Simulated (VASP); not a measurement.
# MgZn3 (P1) in VASP: further runs

Runs on MgZn3. Level: r2SCAN. Tasks: single point.

Program: VASP 6.6.1. These are calculated values, not measurements. Logs are shortened: lines on timing, memory, paths and dates and some standing lists are left out, and cuts for length are marked.

### 1 The cell of the first run

The typed cell holds 4 atoms: a = 2.960 Å, b = 2.909 Å, c = 8.811 Å, α = 91.65°, β = 89.09°, γ = 120.13°.

### 2 Single point, r2SCAN

Contents of POSCAR:

```
MgZn3
1.0
    2.9602300000      0.0117800000      0.0237500000
   -1.4699200000      2.5102400000     -0.0423500000
    0.0700300000     -0.1037600000      8.8102900000
Mg Zn
1 3
Direct
    0.6695300000      0.3472500000      0.4948400000
    0.6578500000      0.3493400000      0.9934800000
    0.0158600000      0.0028600000      0.7549500000
    0.0004800000      0.9964200000      0.2274900000
```

Contents of INCAR.step1:

```
SYSTEM = MgZn3
PREC = Accurate
ENCUT = 520
ISMEAR = -1
SIGMA = 0.15
LREAL = .FALSE.
LASPH = .TRUE.
NELM = 100
NBANDS = 27
GGA = PE
ALGO = Normal
EDIFF = 1E-4
LWAVE = .TRUE.
LCHARG = .FALSE.
```

Contents of INCAR.step2:

```
SYSTEM = MgZn3
PREC = Accurate
ENCUT = 520
EDIFF = 1E-6
ISMEAR = -1
SIGMA = 0.15
LREAL = .FALSE.
LASPH = .TRUE.
NELM = 100
ALGO = Normal
ISIF = 2
LWAVE = .FALSE.
LCHARG = .FALSE.
METAGGA = R2SCAN
LMIXTAU = .TRUE.
NBANDS = 27
ISTART = 1
```

Contents of KPOINTS:

```
Automatic mesh
0
G
  6 6 2
  0 0 0
```

Potentials or basis: VASP PAW PBE potentials, release 64 (Mg, Zn).

Launch:

```bash
cat potpaw_PBE.64/Mg/POTCAR potpaw_PBE.64/Zn/POTCAR > POTCAR
cp INCAR.step1 INCAR
mpirun -np 1 vasp_std > vasp.out
cp INCAR.step2 INCAR
mpirun -np 1 vasp_std > vasp.out
```

OUTCAR:

```text
SYSTEM = MgZn3
   PREC = Accurate
   ENCUT = 520
   EDIFF = 1E-6
   ISMEAR = -1
   LREAL = .FALSE.
   LASPH = .TRUE.
   NELM = 100
   ISIF = 2
   METAGGA = R2SCAN
   ISTART = 1

 ion  position               nearest neighbor table
   1  0.670  0.347  0.495-   3 2.79   3 2.84   4 2.89   4 2.90   4 2.91   3 2.92
   2  0.658  0.349  0.993-   4 2.60   4 2.66   3 2.67   3 2.70   3 2.73   4 2.75
   3  0.016  0.003  0.755-   2 2.67   2 2.70   2 2.73   1 2.79   1 2.84   1 2.92
   4  0.000  0.996  0.227-   2 2.60   2 2.66   2 2.75   1 2.89   1 2.90   1 2.91

  LATTYP: Found a triclinic cell.
 ALAT       =     2.9092547476
 B/A-ratio  =     1.0069580035
 C/A-ratio  =     3.5358084008
 COS(alpha) =     0.0007064495
 COS(beta)  =     0.4518781573
 COS(gamma) =     0.4858846412

  Lattice vectors:

 A1 = (  -1.4699200000,   2.5102400000,  -0.0423500000)
 A2 = (   1.4903100000,   2.5220200000,  -0.0186000000)
 A3 = (  -4.5001800000,   2.6022200000,  -8.8763900000)

Analysis of symmetry for initial positions (statically):
=====================================================================
 Subroutine PRICEL returns:
 Original cell was already a primitive cell.

 Routine SETGRP: Setting up the symmetry group for a
 triclinic supercell.

 Subroutine GETGRP returns: Found  1 space group operations
 (whereof  1 operations were pure point group operations)
 out of a pool of  2 trial point group operations.

The static configuration has the point symmetry C_1 .

Analysis of symmetry for dynamics (positions and initial velocities):
=====================================================================
 Subroutine PRICEL returns:
 Original cell was already a primitive cell.

 Routine SETGRP: Setting up the symmetry group for a
 triclinic supercell.

 Subroutine GETGRP returns: Found  1 space group operations
 (whereof  1 operations were pure point group operations)
 out of a pool of  2 trial point group operations.

The dynamic configuration has the point symmetry C_1 .

 Subroutine INISYM returns: Found  1 space group operations
 (whereof  1 operations are pure point group operations),
 and found     1 'primitive' translations

----------------------------------------------------------------------------------------

                                     Primitive cell

[... 91 lines left out ...]
   LASPH  =      T    aspherical Exc in radial PAW
   ENCUT  =  520.0 eV  38.22 Ry    6.18 a.u.   5.50  5.41 16.38*2*pi/ulx,y,z
   NELM   =    100;   NELMIN=  2; NELMDL=  0     # of ELM steps
   EDIFF  = 0.1E-05   stopping-criterion for ELM
   LREAL  =      F    real-space projection
   EDIFFG = 0.1E-04   stopping-criterion for IOM
   NSW    =      0    number of steps for IOM
   IBRION =     -1    ionic relax: 0-MD 1-quasi-New 2-CG
   NFREE  =      0    steps in history (QN), initial steepest desc. (CG)
   ISIF   =      2    stress and relaxation
   ISYM   =      2    0-nonsym 1-usesym 2-fastsym
   POTIM  = 0.5000    time-step for ionic-motion
   TEBEG  =    0.0;   TEEND  =   0.0 temperature during run
   PSTRESS=    0.0 pullay stress
   NELECT =      38.0000    total number of electrons
   NUPDOWN=      -1.0000    fix difference up-down
   EMIN   =  10.00;   EMAX   =-10.00  energy-range for DOS
   EFERMI =   0.00;   METHOD = LEGACY
   ISMEAR =    -1;   SIGMA  =   0.15  broadening in eV -4-tet -1-fermi 0-gaus
   EFERMI_NEDOS =   21; number of points for ismear=-14 and -15
   IALGO  =     38    algorithm
   IMIX   =      4    mixing-type and parameters
     AMIX     =   0.40;   BMIX     =  1.00
     AMIX_MAG =   1.60;   BMIX_MAG =  1.00
  volume/ion in A,a.u.               =      16.40       110.68
  Fermi-wavevector in a.u.,A,eV,Ry     =   1.364642  2.578800 25.337425  1.862248
  Thomas-Fermi vector in A             =   2.490940
   LORBIT       =      0    0 simple, 1 ext, 2 COOP (PROOUT), +10 PAW based schemes
   METAGGA = R2SCAN    functional components
   LHFCALC =     F    Hartree Fock is set to
   AEXX    =    0.0000 exact exchange contribution
   IVDW    =     0    specifies the selected vdW correction
   LEPSILON=     F    determine dielectric tensor
   LRPA    =     F    only Hartree local field effects (RPA)
 non-spin polarized calculation
  energy-cutoff  :      520.00
  volume of cell :       65.61
 maximum number of plane-waves:      1798
 NGX is ok and might be reduce to    24
   NGX = 11   NGY = 11   NGZ = 33

 number of electron      38.0000011 magnetization

 Free energy of the ion-electron system (eV)
  ---------------------------------------------------
  ext. energy  EPLUGINS =         0.00000000
  ---------------------------------------------------
  free energy    TOTEN  =       -30.59220599 eV

  energy without entropy =      -30.49158176  energy(sigma->0) =      -30.54189387

 E-fermi :   2.9690     XC(G=0): -11.7104

 val. band max:        2.9297202781   @ k =   0.5000   0.1667   0.5000
 cond. band min:       2.9833357833   @ k =   0.3333   0.5000   0.5000
 fundamental gap:      0.0536155052
 Fermi energy:         2.9689947343

 k-point     1 :       0.0000    0.0000    0.0000
  band No.  band energies     occupation
      1      -7.1620      2.00000
      2      -5.5337      2.00000
      3      -5.4442      2.00000
      4      -4.9091      2.00000
      5      -4.8896      2.00000
      6      -4.8790      2.00000
[... 709 lines left out ...]
     26      12.0933      0.00000
     27      12.1659      0.00000

 [... further k-points ...]

------------------------ aborting loop because EDIFF is reached ----------------------------------------

  FORCE on cell =-STRESS in cart. coord.  units (eV):
  Direction    XX          YY          ZZ          XY          YZ          ZX
  --------------------------------------------------------------------------------------
  -------------------------------------------------------------------------------------
  Total        0.3129989      0.5848424     -2.8417027     -0.0175711      0.3618544     -0.1478235
  in kB        7.6436640     14.2822850    -69.3964847     -0.4290985      8.8367526     -3.6099585
  external PRESSURE =     -15.8235119 kB  Pullay stress =       0.0000000 kB

 VOLUME and BASIS-vectors are now :
 -----------------------------------------------------------------------------
  energy-cutoff  :      520.00
  volume of cell :       65.61
      direct lattice vectors                 reciprocal lattice vectors
     2.960230000  0.011780000  0.023750000     0.337029104  0.197347982 -0.000354735
    -1.469920000  2.510240000 -0.042350000    -0.001619479  0.397499163  0.004694275
     0.070030000 -0.103760000  8.810290000    -0.000916318  0.001378737  0.113527163

 POSITION                                       TOTAL-FORCE (eV/Angst)
 -----------------------------------------------------------------------------------
      1.50619      0.82822      4.36088         0.025439     -0.063012     -0.135753
      1.50346      0.78159      8.75368         0.082202     -0.050863     -0.134324
      0.09561     -0.07097      6.65158        -0.071033      0.028967      0.260762
     -1.44731      2.47765      1.96207        -0.036608      0.084908      0.009316
 -----------------------------------------------------------------------------------
    total drift:                                0.003700      0.007417      0.017570

  FREE ENERGIE OF THE ION-ELECTRON SYSTEM (eV)
  ---------------------------------------------------
  free  energy   TOTEN  =       -30.5922059854 eV

  energy  without entropy=      -30.4915817635  energy(sigma->0) =      -30.54189387
```

OUTCAR.step1:

```text
SYSTEM = MgZn3
   PREC = Accurate
   ENCUT = 520
   ISMEAR = -1
   LREAL = .FALSE.
   LASPH = .TRUE.
[... 953 lines left out ...]
      1.50346      0.78159      8.75368         0.077284     -0.063799     -0.130185
      0.09561     -0.07097      6.65158        -0.070798      0.043608      0.169713
     -1.44731      2.47765      1.96207        -0.032048      0.076225      0.094423
 -----------------------------------------------------------------------------------
    total drift:                                0.000201      0.000385      0.001490

  FREE ENERGIE OF THE ION-ELECTRON SYSTEM (eV)
  ---------------------------------------------------
  free  energy   TOTEN  =        -4.6474699641 eV

  energy  without entropy=       -4.5306606272  energy(sigma->0) =       -4.58906530
```

OSZICAR.step1:

```text
N       E                     dE             d eps       ncg     rms          rms(c)
DAV:   1     0.210287363581E+03    0.21029E+03   -0.18364E+04  2160   0.197E+03
DAV:   2     0.704518424014E+01   -0.20324E+03   -0.19726E+03  2163   0.349E+02
DAV:   3    -0.491684498565E+01   -0.11962E+02   -0.11850E+02  2360   0.938E+01
DAV:   4    -0.506293496142E+01   -0.14609E+00   -0.14599E+00  2470   0.106E+01
DAV:   5    -0.506385374403E+01   -0.91878E-03   -0.91876E-03  2372   0.687E-01    0.442E+00
DAV:   6    -0.468218809197E+01    0.38167E+00   -0.26847E+00  2630   0.252E+01    0.369E+00
DAV:   7    -0.465738181213E+01    0.24806E-01   -0.18070E-01  2645   0.911E+00    0.218E+00
DAV:   8    -0.465012948748E+01    0.72523E-02   -0.55681E-02  2681   0.838E+00    0.436E-01
DAV:   9    -0.464741377914E+01    0.27157E-02   -0.12480E-02  2660   0.506E+00    0.138E-01
DAV:  10    -0.464743097066E+01   -0.17192E-04   -0.46767E-03  2670   0.977E-01    0.503E-02
DAV:  11    -0.464746996410E+01   -0.38993E-04   -0.67187E-04  1910   0.493E-01
   1 F= -.46474700E+01 E0= -.45890653E+01  d E =-.116809E+00
```

Wall time 5.7 min (1 thread of Intel Xeon 8259CL, shared host); peak memory 0.24 GiB.

What came out:

* Free energy: -30.5922 eV
* Pressure: -1.6 GPa
* Largest force: 0.272 eV/Å
* Band gap on the k mesh: zero (bands 19 and 20 overlap by 2.12 eV)

Forces on the atoms (eV/Å):
```
Mg   0.025 -0.063 -0.136
Zn   0.082 -0.051 -0.134
Zn  -0.071  0.029  0.261
Zn  -0.037  0.085  0.009
```

Caveat: the k points lie up to 0.41 Å⁻¹ apart, too coarse for converged energies and pressures of a metal; the PAW data sets were made with another functional, which shifts forces and pressure a little.

### 3 Single point, r2SCAN

POSCAR is that of step 2.

Contents of INCAR.step1:

```
PREC     = Accurate       # precision mode
ENCUT    = 520            # plane-wave cutoff, eV
ISMEAR   = -1             # smearing method
SIGMA    = 0.15           # smearing width, eV
LREAL    = False          # projectors in reciprocal space
LASPH    = True           # aspherical terms in the spheres
NELM     = 60             # most SCF steps
NBANDS   = 27             # bands
GGA      = PE             # functional
ALGO     = Normal         # electronic algorithm
EDIFF    = 1E-4           # SCF threshold, eV
LWAVE    = True           # write WAVECAR
LCHARG   = False          # write CHGCAR
```

Contents of INCAR.step2:

```
PREC     = Accurate       # precision mode
ENCUT    = 520            # plane-wave cutoff, eV
EDIFF    = 1E-6           # SCF threshold, eV
ISMEAR   = -1             # smearing method
SIGMA    = 0.15           # smearing width, eV
LREAL    = False          # projectors in reciprocal space
LASPH    = True           # aspherical terms in the spheres
NELM     = 60             # most SCF steps
ALGO     = Normal         # electronic algorithm
ISIF     = 2              # what is computed and relaxed
LWAVE    = False          # write WAVECAR
LCHARG   = False          # write CHGCAR
METAGGA  = R2SCAN         # meta-GGA
LMIXTAU  = True         
NBANDS   = 27             # bands
ISTART   = 1
```

Contents of KPOINTS:

```
regular mesh
0
Gamma
  6 6 2
```

Potentials or basis: VASP PAW PBE potentials, release 64 (Mg, Zn).

Launch:

```bash
cat potpaw_PBE.64/Mg/POTCAR potpaw_PBE.64/Zn/POTCAR > POTCAR
cp INCAR.step1 INCAR
mpirun -np 1 vasp_std > vasp.out
cp INCAR.step2 INCAR
mpirun -np 1 vasp_std > vasp.out
```

Wall time 6.2 min (1 thread of Intel Xeon 8259CL, shared host); peak memory 0.24 GiB.

It converged, with:

- Free energy: -30.5922 eV
- Pressure: -1.6 GPa
- Largest force: 0.272 eV/Å
- Band gap on the k mesh: zero (bands 19 and 20 overlap by 2.12 eV)

Forces on the atoms (eV/Å):
```
Mg   0.025 -0.063 -0.136
Zn   0.082 -0.051 -0.134
Zn  -0.071  0.029  0.261
Zn  -0.037  0.085  0.009
```

Stress tensor (GPa, compression positive):
```
 0.76 -0.04 -0.36
-0.04  1.43  0.88
-0.36  0.88 -6.94
```

Levels at points of the mesh, in eV from the Fermi level:
```
           k point  band 16  band 17  band 18  band 19  band 20  band 21  band 22  band 23
(0.00, 0.00, 0.00)    -7.25    -7.19    -7.12    -2.09    -0.19     8.65     9.59    12.83
(0.50, 0.00, 0.00)    -3.50    -3.36    -2.12    -1.89    -1.07     0.18     3.76     4.77
(0.00, 0.50, 0.00)    -3.33    -3.12    -2.01    -1.66    -0.84     0.47     3.89     5.03
(0.50, 0.50, 0.00)    -3.43    -3.24    -2.07    -1.72    -1.02     0.24     3.56     4.81
(0.00, 0.00, 0.50)    -7.25    -7.19    -4.98    -4.80     3.00     4.26    13.24    13.33
(0.50, 0.00, 0.50)    -3.27    -3.13    -2.70    -2.66     0.50     1.49     1.88     2.02
(0.00, 0.50, 0.50)    -3.10    -2.92    -2.52    -2.42     0.70     1.56     2.21     2.33
(0.50, 0.50, 0.50)    -3.18    -3.05    -2.58    -2.54     0.56     1.33     1.97     2.21
```

Caveat: the k points lie up to 0.41 Å⁻¹ apart, too coarse for converged energies and pressures of a metal; the PAW data sets were made with another functional, which shifts forces and pressure a little.

The gap in the log of VASP goes by the Fermi energy; the results here count the filled bands.